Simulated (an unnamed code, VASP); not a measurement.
# Cross-check of HfS2 between VASP and the unnamed code

Aim: how closely do two programs agree when they are given the same cell, functional and k mesh? Of the first pair: The cell is taken from a series of runs on this material, whose earlier steps may have relaxed, scaled, displaced or heated it; both programs get it as it stands.

Calculated with the unnamed code; plane waves, with VASP 6.6.1 beside it; RPBE.

## Step 1: The structure

The structure is trigonal, space group P-3m1 (No. 164). The conventional cell has a = 3.688 Å, b = 3.688 Å, c = 7.629 Å, α = 90.00°, β = 90.00°, γ = 120.00°. Nearest to Hf lie 6 S at 2.57 Å. Nearest to S lie 3 Hf at 2.57 Å. Farther neighbours and most contacts between anions are not listed.

## Step 2: unnamed code: relaxation of cell and atoms, RPBE

The unnamed code runs on its default PAW (the set named soft_2) files.

The relaxed volume is the usual yardstick between codes: in a stiff, nearly cubic crystal its relative difference is about their pressure difference at one cell divided by the bulk modulus.

Input file input.yaml:

```yaml
crystal:
  lattice:
    - [3.6884989367, 0.0, 0.0]
    - [-1.8442494684, 3.194333781, 0.0]
    - [0.0, 0.0, 7.6290297762]
  atoms:
    - { symbol: Hf, position: [0.0, 0.0, 0.0] }
    - { symbol: S, position: [0.6666666667, 0.3333333333, 0.81026896] }
    - { symbol: S, position: [0.3333333333, 0.6666666667, 0.18973104] }
kpoints:
  mp_grid: { grid: [9, 9, 4] }
hamiltonian:
  xc: rpbe
scf:
  occupations: { method: gaussian, width: 0.02 }
output:
  forces: true
  stress: true
  eigenvalues: true
  write_density: true
  write_potential: true
  elf: true
  volumetric_format: npy
relax:
  adjacent_minimum: "off"
  f_tol: 0.005
  max_steps: 80
  cell: { stress_tol: 0.05 }
```

The run is started by

```sh
$ dft run input.yaml --threads 8 --pin off --max-ram 14336MiB --backend cpu --events-out ev --progress --plain --runs-dir out
```

Numbers of over 12 decimals in the logs are rounded to 6 here.

Log:

```text
Engine: dft, x86_64-unknown-linux-gnu
Pseudopotentials: kind: paw
Pseudopotential: Hf, paw, valence charge 26, recommended cutoff 420 eV (normal), Hf.paw
Pseudopotential: S, paw, valence charge 6, recommended cutoff 420 eV (normal), S.paw
Functional definition: RPBE
  parameter kappa = 0.804
  parameter beta = 0.066725
  exchange = rpbe_x(kappa = kappa, mu = beta*pi^2/3)
  correlation = pbe_c(beta = beta)
Crystal: 3 atoms, lattice volume = 89.887 Å³
Basis set: ecut = 420 eV, 1765 PW (Γ), exchange–correlation on 50×50×108 points (8 copies of the dense FFT grid, shifted against one another)
Bands: 23, of which v1, the nominal top of the filled ones, is band 19 counted from 1 (18 counted from 0)
Symmetry: 12 space group operations
Space group: P-3m1 (ITA 164), of the structure as read, at distance tolerance 4.5e-5 Å
k-points: 43 of 324
Non-local potential: Hf, projectors of the file, l = 0: 3, l = 1: 2, l = 2: 2, l = 3: 3
Non-local potential: S, projectors of the file, l = 0: 2, l = 1: 2, l = 2: 2
PAW form: soft (Blöchl's): semilocal exchange-correlation on the pseudo side does not see the compensation charge
PAW frozen core: Hf, regenerated for the run's functional, and the local potential with it (the file was generated under x = pbe(κ = 0.804, μ = 0.219515), c = pbe(β = 0.066725))
PAW frozen core: S, regenerated for the run's functional, and the local potential with it (the file was generated under x = pbe(κ = 0.804, μ = 0.219515), c = pbe(β = 0.066725))
PAW one-centre angular grid: Hf, 590 points (default); XC on 64 Gauss nodes
PAW one-centre angular grid: S, 110 points (default); XC on 64 Gauss nodes
Initial density: superposition of atomic densities (neutral atoms: chi_scale 0, normalization atom), corrected by the library's trained network
Initial wavefunctions: pseudopotential atomic-orbital guess
Functional: x = rpbe, c = pbe(β = 0.066725)
SCF iter   1: F=—  HF=-17549.663652 eV  |F-HF|=—  |Δ(HF+E_count)|=         —  Δρ=2.42e-3  dr2=7.98e-3  ethr=1.77e-3  ⟨swp⟩=6.1  Hψ=4394  notcnv=0
preconditioner: auto → Resta (q_TF=auto, 2.364 Å⁻¹)  ε∞=4.4  [insulator: Δε(μ)=1.442 eV  Ē_g=11.709 eV  σ=0.020 eV  W_gap=1.00  n_scr=22 (ndim 8)  ℏωp=21.5 eV  f_vac=0.286  D(μ)=0.00/eV (n_scr^D=0)  ε∞_Penn≈4.4]
SCF iter   2: F=—  HF=-17549.661838 eV  |F-HF|=—  |Δ(HF+E_count)|=   1.81e-3  Δρ=1.32e-3  dr2=1.28e-3  ethr=2.10e-5  ⟨swp⟩=2.0  Hψ=2122  notcnv=0
SCF iter   3: F=—  HF=-17549.661593 eV  |F-HF|=—  |Δ(HF+E_count)|=   2.45e-4  Δρ=3.75e-4  dr2=2.06e-4  ethr=3.37e-6  ⟨swp⟩=2.1  Hψ=1405  notcnv=0
SCF iter   4: F=—  HF=-17549.661460 eV  |F-HF|=—  |Δ(HF+E_count)|=   1.33e-4  Δρ=8.53e-5  dr2=1.15e-5  ethr=5.42e-7  ⟨swp⟩=2.2  Hψ=1427  notcnv=0
SCF iter   5: F=—  HF=-17549.661458 eV  |F-HF|=—  |Δ(HF+E_count)|=   2.03e-6  Δρ=7.19e-5  dr2=5.56e-6  ethr=3.01e-8  ⟨swp⟩=2.1  Hψ=1812  notcnv=0
SCF iter   6: F=—  HF=-17549.661452 eV  |F-HF|=—  |Δ(HF+E_count)|=   6.00e-6  Δρ=1.85e-5  dr2=5.73e-7  ethr=1.46e-8  ⟨swp⟩=2.0  Hψ=1804  notcnv=0
SCF iter   7: F=-17549.661451 eV  HF=-17549.661451 eV  |F-HF|=1.14e-8  |Δ(HF+E_count)|=   8.43e-7  Δρ=5.21e-6  dr2=3.59e-8  ethr=2.63e-10  ⟨swp⟩=11.8  Hψ=8156  notcnv=0
SCF 1 converged in 7 iterations: F = -17549.661451 eV  dr2 = 3.59e-8
  greatest PAW one-centre occupation: 0.999 electrons in one spin orbital (limit 2), on the Hf atom at site 0 (counted from 0), in its partial waves of l = 0
relax step   1: F+E_penalty+E_count = -17549.66145099 eV  Δ(F+E_penalty+E_count) = +0.000e0 eV  max|allowed force component| = 1.465e-3 eV/Å  Δτ_max = 0.0000 Å  P = +0.001 GPa  Ω = 89.887 Å³  (7 SCF iters, dr2 threshold 1.00e-7 eV, accepted)
Initial density: handed on by an earlier stage of this run
Initial wavefunctions: pseudopotential atomic-orbital guess (no wavefunctions were taken with the density)
iter 1 solved again at ethr=1.94e-7 eV; its pass at ethr=3.10e-3 eV (dr2=7.36e-5 eV) is discarded
SCF iter   1: F=—  HF=-17549.661437 eV  |F-HF|=—  |Δ(HF+E_count)|=         —  Δρ=5.16e-6  dr2=3.13e-8  ethr=1.94e-7  ⟨swp⟩=4.0  Hψ=7463  notcnv=0
eigensolver tolerance schedule: the retry pair's looser diagonalisation over-reported the residual by 2350.66 of it (diagonalisation noise at 0.17 of the residual, at the tolerance the schedule requests for it); recorded, not acted on — ethr = c·dr2/N_el stays at c = 1.0e-1
preconditioner: auto → Resta (q_TF=auto, 2.364 Å⁻¹)  ε∞=4.4  [insulator: Δε(μ)=1.444 eV  Ē_g=11.700 eV  σ=0.020 eV  W_gap=1.00  n_scr=22 (ndim 8)  ℏωp=21.5 eV  f_vac=0.291  D(μ)=0.00/eV (n_scr^D=0)  ε∞_Penn≈4.4]
SCF iter   2: F=—  HF=-17549.661451 eV  |F-HF|=—  |Δ(HF+E_count)|=   1.40e-5  Δρ=3.89e-6  dr2=2.03e-8  ethr=8.24e-11  ⟨swp⟩=3.0  Hψ=2366  notcnv=0
SCF iter   3: F=—  HF=-17549.661451 eV  |F-HF|=—  |Δ(HF+E_count)|=   2.90e-9  Δρ=1.71e-6  dr2=4.17e-9  ethr=5.34e-11  ⟨swp⟩=2.0  Hψ=1635  notcnv=0
SCF iter   4: F=—  HF=-17549.661451 eV  |F-HF|=—  |Δ(HF+E_count)|=   1.04e-9  Δρ=5.94e-7  dr2=3.35e-10  ethr=1.10e-11  ⟨swp⟩=2.0  Hψ=1806  notcnv=0
SCF iter   5: F=—  HF=-17549.661451 eV  |F-HF|=—  |Δ(HF+E_count)|=  4.47e-10  Δρ=2.86e-7  dr2=1.16e-10  ethr=1.00e-12  ⟨swp⟩=2.0  Hψ=1807  notcnv=0
SCF iter   6: F=-17549.661451 eV  HF=-17549.661451 eV  |F-HF|=3.64e-12  |Δ(HF+E_count)|=  1.49e-10  Δρ=7.10e-8  dr2=6.48e-12  ethr=1.00e-12  ⟨swp⟩=5.1  Hψ=5386  notcnv=0
SCF 2 converged in 6 iterations: F = -17549.661451 eV  dr2 = 6.48e-12
relax step   2: F+E_penalty+E_count = -17549.66145101 eV  Δ(F+E_penalty+E_count) = -1.680e-8 eV  max|allowed force component| = 1.412e-3 eV/Å  Δτ_max = 0.0000 Å  P = +0.000 GPa  Ω = 89.887 Å³  stress off target by 7.70e-3 GPa  SCF on the basis re-selected at this cell (its energy is not comparable with the rows above)  (6 SCF iters)
basis re-selected at this cell: Δ(F+E_penalty+E_count) = -1.680e-8 eV, ΔP = -0.000 GPa vs the last step (what re-selecting the basis moved, of the pressure what is left beyond the Pulay correction that the steps carried, after the strain that the cell walked since its last selection, with what the two solves' SCF thresholds leave and, on support functions, any second-order correction that the steps lacked; it is no m [...]
SCF converged after 6 iterations
Free energy (F): -17549.661451 eV
Harris-Foulkes:  -17549.661451 eV  (|F-HF|=3.64e-12)
Internal energy: -17549.661451 eV  (E = F + TS)
E sigma→0 (E₀):  -17549.661451 eV
Fermi energy:    5.789709 eV
--- Per-component energies (eV) ---
  E_band       = -355.714425
  E_kinetic    = 631.407231
  E_local      = -10728.919404  (includes V_loc(G=0)·N_el)
  E_nonlocal   = -1189.718706
  E_hartree    = 4976.287975
  E_xc         = -494.072677
  E_vxc        = -439.200515  (∫ρ·V_xc dr)
  E_paw        = -8145.356352  (= ΣΔE_a)
  E_vpaw       = 1418.141023  (= ΣTr[D̂ρ^β])
  E_aug_tail   = 0.000002  (compensation charges beyond the density's cutoff)
  E_ewald      = -2599.030407
  E_core_change = -0.259113  (= ΣΔE_core)
  E_smearing   = -0.000000  (= −TS)
  E_closure    = 0.000000  (closes the sum)
  Σ components = -17549.661451   (vs F -17549.661451, Δ=0.00e0)
--- Forces (eV/Å), atoms counted from 1 ---
  atom   1  Hf     0.00000000     0.00000000     0.00000000
  atom   2  S      0.00000000     0.00000000     0.00141217
  atom   3  S     -0.00000000    -0.00000000    -0.00141217
  max |Σ_I F_I| component: 1.85e-17 eV/Å
--- Stress (GPa, compression-positive) ---
       -0.003124       0.000000       0.000000
       -0.000000      -0.003124       0.000000
        0.000000       0.000000       0.007700
  P = ⅓ Tr σ = 0.0005 GPa (0.005 kbar)
--- Band table (eV; the first three rows and the last of 43) ---
  k-point 0: bands = [... 15 lower, 2.5410, 4.4916, 5.0680, 5.0680, 7.2222, 7.2222, 7.9101, 10.2074]
  k-point 1: bands = [... 15 lower, 2.5414, 4.3449, 5.0664, 5.0664, 7.2216, 7.2216, 7.9771, 10.5967]
  k-point 2: bands = [... 15 lower, 2.5418, 4.2027, 5.0649, 5.0649, 7.2211, 7.2211, 8.0315, 10.7544]
  k-point 42: bands = [... 15 lower, 1.8344, 3.3629, 3.3629, 3.4006, 7.9108, 8.7038, 8.7038, 11.0164]
--- Relaxed structure (1 steps of the walk, 1 accepted, 1 SCFs on fresh bases) ---
  F+E_penalty+E_count = -17549.66145101 eV   max|allowed force component| = 1.412e-3 eV/Å   (the final SCF, on the basis selected at the relaxed cell)
  cell:  # Å, volume = 89.8875 Å³
    - [3.688499, 2.8867509224672235e-11, 0.0]
    - [-1.844249, 3.194334, 0.0]
    - [0.0, 0.0, 7.6290297762]
  atoms:
    - { symbol: Hf, position: [0.0, 0.0, 0.0] }
    - { symbol: S, position: [0.666667, 0.333333, 0.81026896] }
    - { symbol: S, position: [0.333333, 0.666667, 0.18973104] }
```

Elapsed: 1.6 s, on 8 threads of AMD EPYC 9R45 (Zen 5), shared host; peak memory 0.57 GiB.

The column dr2 measures how far the density is from self-consistency, as an energy; F and HF (Harris–Foulkes) agree once it is small.

## Step 3: VASP: relaxation of cell and atoms, RPBE

The same cell, functional, mesh and smearing now go to VASP, with its own data sets.

Lines of VASP's logs that name or quote its potential files are left out.

Input file INCAR:

```
SYSTEM = HfS2
PREC = Accurate
ENCUT = 500
EDIFF = 1E-07
NELM = 120
ISMEAR = 0
SIGMA = 0.02
LREAL = .FALSE.
ALGO = Normal
GGA = RP
NBANDS = 17
LASPH = .TRUE.
LORBIT = 11
LWAVE = .FALSE.
LCHARG = .FALSE.
ISIF = 3
IBRION = 2
NSW = 80
EDIFFG = -0.005
GGA_COMPAT = .FALSE.
NELMIN = 4
EFERMI = MIDGAP
KPAR = 2
```

Input file POSCAR:

```
HfS2
1.0
    3.6884990000      0.0000000000      0.0000000000
   -1.8442490000      3.1943340000      0.0000000000
    0.0000000000      0.0000000000      7.6290300000
Hf S
1 2
Direct
    0.0000000000      0.0000000000      0.0000000000
    0.6666664859      0.3333333333      0.8102689333
    0.3333332430      0.6666666667      0.1897310667
```

Input file KPOINTS:

```
Automatic mesh
0
Gamma
9 9 4
0 0 0
```

PAW data sets: Hf_pv and S (PBE family, release 64).

The run is started by

```sh
$ mpirun -np 2 vasp_std
```

Log:

```text
[banner, memory and clock lines left out]
running    2 mpi-ranks, on    1 nodes
 distrk:  each k-point on    1 cores,    2 groups
 distr:  one band on    1 cores,    1 groups

 POSCAR found type information on POSCAR HfS
 POSCAR found :  2 types and       3 ions
|                                                                             |
|               ----> ADVICE to this user running VASP <----                  |
|                                                                             |
|     You enforced a specific xc type in the INCAR file but a different       |
|     [... a line on the potential file left out ...]
|     I HOPE YOU KNOW WHAT YOU ARE DOING!                                     |
|                                                                             |

 LDA part: xc-table for (Slater+PW92), standard interpolation
 POSCAR, INCAR and KPOINTS ok, starting setup
 FFT: planning ... GRIDC
 FFT: planning ... GRID_SOFT
 FFT: planning ... GRID
 WAVECAR not read
 entering main loop
       N       E                     dE             d eps       ncg     rms          rms(c)
DAV:   1     0.963439745289E+02    0.96344E+02   -0.10516E+04  1534   0.107E+03
DAV:   2    -0.172922932484E+02   -0.11364E+03   -0.11023E+03  1908   0.230E+02
DAV:   3    -0.238561297386E+02   -0.65638E+01   -0.65437E+01  2001   0.497E+01
DAV:   4    -0.239576956158E+02   -0.10157E+00   -0.10148E+00  2067   0.693E+00
DAV:   5    -0.239605489883E+02   -0.28534E-02   -0.28529E-02  2082   0.107E+00    0.455E+01
DAV:   6    -0.220852629027E+02    0.18753E+01   -0.51179E+00  1725   0.109E+01    0.350E+01
DAV:   7    -0.220862499458E+02   -0.98704E-03   -0.19346E+00  2028   0.799E+00    0.357E+00
DAV:   8    -0.220037588642E+02    0.82491E-01   -0.40946E-01  1740   0.347E+00    0.181E+00
DAV:   9    -0.220005757943E+02    0.31831E-02   -0.29164E-02  1952   0.109E+00    0.892E-01
DAV:  10    -0.220004060612E+02    0.16973E-03   -0.37314E-03  1970   0.318E-01    0.376E-01
DAV:  11    -0.220002342391E+02    0.17182E-03   -0.32059E-04  2014   0.120E-01    0.168E-01
DAV:  12    -0.220001686773E+02    0.65562E-04   -0.68830E-05  2059   0.487E-02    0.521E-02
DAV:  13    -0.220001463467E+02    0.22331E-04   -0.30542E-05  2066   0.298E-02    0.252E-02
DAV:  14    -0.220001438675E+02    0.24792E-05   -0.36854E-06  2123   0.119E-02    0.598E-03
DAV:  15    -0.220001439673E+02   -0.99835E-07   -0.21995E-07  1589   0.275E-03
   1 F= -.22000144E+02 E0= -.22000144E+02  d E =-.220001E+02
[...]
2 F= -.21999654E+02 E0= -.21999654E+02  d E =0.490387E-03
[...]
3 F= -.22001105E+02 E0= -.22001105E+02  d E =-.961147E-03
[...]
4 F= -.22001105E+02 E0= -.22001105E+02  d E =-.960781E-03
[...]
5 F= -.22001125E+02 E0= -.22001125E+02  d E =-.200549E-04
 trial-energy change:   -0.000020  1 .order   -0.000020   -0.000027   -0.000013
 step:   1.6891(harm=  1.6891)  dis= 0.00096  next Energy=   -22.001131 (dE=-0.259E-04)
 bond charge predicted
       N       E                     dE             d eps       ncg     rms          rms(c)
DAV:   1    -0.220011470306E+02   -0.22165E-04   -0.10822E-03  1475   0.213E-01    0.448E-02
DAV:   2    -0.220011337055E+02    0.13325E-04   -0.68228E-05  1949   0.447E-02    0.165E-02
DAV:   3    -0.220011318384E+02    0.18671E-05   -0.50373E-06  1825   0.137E-02    0.121E-02
DAV:   4    -0.220011307325E+02    0.11059E-05   -0.11806E-06  1952   0.697E-03    0.531E-03
DAV:   5    -0.220011304079E+02    0.32463E-06   -0.49597E-07  2021   0.416E-03    0.327E-03
DAV:   6    -0.220011303621E+02    0.45740E-07   -0.14885E-07  1731   0.195E-03
   6 F= -.22001130E+02 E0= -.22001130E+02  d E =-.256134E-04
 curvature:  -0.84 expect dE=-0.149E-05 dE for cont linesearch -0.119E-08
 trial: gam= 0.05908 g(F)=  0.191E-06 g(S)=  0.158E-05 ort =-0.208E-06 (trialstep = 0.105E+01)
 search vector abs. value=  0.185E-05
 reached required accuracy - stopping structural energy minimisation
```

Parts of OUTCAR (step 3):

```text
ion  position               nearest neighbor table
   1  0.000  0.000  0.000-   2 2.57   3 2.57   3 2.57   2 2.57   3 2.57   2 2.57
   2  0.667  0.333  0.810-   1 2.57   1 2.57   1 2.57
   3  0.333  0.667  0.190-   1 2.57   1 2.57   1 2.57

  LATTYP: Found a hexagonal cell.
 ALAT       =     3.6884990000
 C/A-ratio  =     2.0683291496

 Subroutine GETGRP returns: Found 12 space group operations
 (whereof 12 operations were pure point group operations)

The static configuration has the point symmetry D_3d.

 Found     43 irreducible k-points:

   k-points           NKPTS =     43   k-points in BZ     NKDIM =     43   number of bands    NBANDS=     17

   dimension x,y,z NGX =    28 NGY =   28 NGZ =   56
   dimension x,y,z NGXF=    56 NGYF=   56 NGZF=  112

   ENCUT  =  500.0 eV  36.75 Ry    6.06 a.u.   6.72  6.72 13.91*2*pi/ulx,y,z

   NELECT =      22.0000    total number of electrons

 k-points in reciprocal lattice and weights: Automatic mesh
   0.00000000  0.00000000  0.00000000       0.003
   0.11111111  0.00000000  0.00000000       0.019
   0.22222222 -0.00000000  0.00000000       0.019
   0.33333333  0.00000000  0.00000000       0.019
   0.44444444 -0.00000000  0.00000000       0.019
   0.11111111  0.11111111  0.00000000       0.019
   0.22222222  0.11111111  0.00000000       0.037
   0.33333333  0.11111111  0.00000000       0.037
   0.44444444  0.11111111  0.00000000       0.019
[...]
0.33333333  0.22222222  0.50000000       0.037
   0.33333333  0.33333333  0.50000000       0.006

 average (electrostatic) potential at core
       1 -41.8782       2 -89.5218       3 -89.5218

 E-fermi :   1.5378

 k-point     1 :       0.0000    0.0000    0.0000
  band No.  band energies     occupation
    ...
      7      -1.7015      2.00000
      8      -1.7015      2.00000
      9       0.2227      2.00000
     10       0.8188      2.00000
     11       0.8188      2.00000
     12       2.9810      0.00000
     13       2.9810      0.00000
     14       3.6616      0.00000
     15       5.9986      0.00000
     16       6.5214      0.00000
    ...

 k-point     2 :       0.1111    0.0000    0.0000
  band No.  band energies     occupation
    ...
      7      -1.9358      2.00000
      8      -1.6330      2.00000
      9       0.0486      2.00000
     10       0.4281      2.00000
     11       0.5240      2.00000
     12       2.9871      0.00000
     13       3.3638      0.00000
     14       3.8994      0.00000
     15       6.0065      0.00000
     16       6.4546      0.00000
    ...

 k-point     3 :       0.2222   -0.0000    0.0000
  band No.  band energies     occupation
    ...
      7      -2.2419      2.00000
      8      -1.4904      2.00000
      9      -1.1931      2.00000
     10       0.0639      2.00000
     11       0.4928      2.00000
     12       2.7266      0.00000
     13       4.0367      0.00000
     14       4.3785      0.00000
     15       5.9320      0.00000
     16       6.4641      0.00000
    ...

  Total       -0.0019266     -0.0019266     -0.0095224     -0.0000000      0.0000000     -0.0000000
  in kB       -0.0345594     -0.0345594     -0.1708148     -0.0000000      0.0000000     -0.0000000
  external PRESSURE =      -0.0799779 kB  Pullay stress =       0.0000000 kB

  energy-cutoff  :      500.00
  volume of cell :       89.32
      direct lattice vectors                 reciprocal lattice vectors
     3.678705008 -0.000000002  0.000000000     0.271834789  0.156943838 -0.000000000
    -1.839352007  3.185852154  0.000000000     0.000000000  0.313887761 -0.000000000
     0.000000000  0.000000000  7.620952686    -0.000000000 -0.000000000  0.131217190

 POSITION                                       TOTAL-FORCE (eV/Angst)
 -----------------------------------------------------------------------------------
      0.00000      0.00000      0.00000         0.000000      0.000000      0.000000
      1.83935      1.06195      6.17557         0.000000     -0.000000     -0.001407
     -0.00000      2.12390      1.44538        -0.000000      0.000000      0.001407
 -----------------------------------------------------------------------------------
    total drift:                                0.000523     -0.000000      0.000000

  FREE ENERGIE OF THE ION-ELECTRON SYSTEM (eV)
  ---------------------------------------------------
  free  energy   TOTEN  =       -22.0011303621 eV

  energy  without entropy=      -22.0011303621  energy(sigma->0) =      -22.00113036

 reached required accuracy - stopping structural energy minimisation

 total charge
# of ion       s       p       d       tot
------------------------------------------
    1        0.305   6.491   1.373   8.170
    2        1.342   2.434   0.000   3.777
    3        1.342   2.434   0.000   3.777
--------------------------------------------------
tot          2.990  11.360   1.373  15.724

[... 3 further parts left out ...]
```

CONTCAR:

```
HfS2
   1.00000000000000
     3.6787050079161934   -0.0000000015310680    0.0000000000000000
    -1.8393520066116800    3.1858521535098840    0.0000000000000000
     0.0000000000000000    0.0000000000000000    7.6209526864184278
  Hf              S
     1     2
Direct
     0.0000000000000000    0.0000000000000000    0.0000000000000000
     0.6666664859000022    0.3333333332999970    0.8103413955978958
     0.3333332429999984    0.6666666667000030    0.1896586044021043
```

## Step 4: Differences

Known differences besides the potentials themselves: the data sets hold 38 valence electrons in the unnamed code (on its default PAW (the set named soft_2) files) and 22 in VASP; the cutoff is 420 eV in the unnamed code and 500 eV in VASP; the unnamed code makes its cores anew for this functional, VASP keeps those of its PBE data sets; the unnamed code adds a Pulay correction to the stress that steers its cell, VASP none. Total energies have different zeros and are not compared.

Both answers:

| quantity | unnamed code | VASP | difference |
| --- | --- | --- | --- |
| volume (Å³) | 89.89 | 89.32 | +0.64 % |
| edge a after relaxation, in the typed setting (Å) | 3.688 | 3.679 | +0.27 % |
| edge c after relaxation, in the typed setting (Å) | 7.629 | 7.621 | +0.10 % |

(Part 1 of 2 ends here.)

[Lines on the potential files, build, host, timing and source positions are cut from VASP's logs without a mark.]

[Logs are printed without paths, hosts, clocks, repeated set-up lines and the standing remarks that a program may print on its own settings, such as how far it seeks lower states.]

[Hosts, paths, dates, database ids (printed as entryN), source tags and the programs' standing remarks are cut or masked in the printed files.]

[VASP runs that did not converge can be left out without a line of their own.]
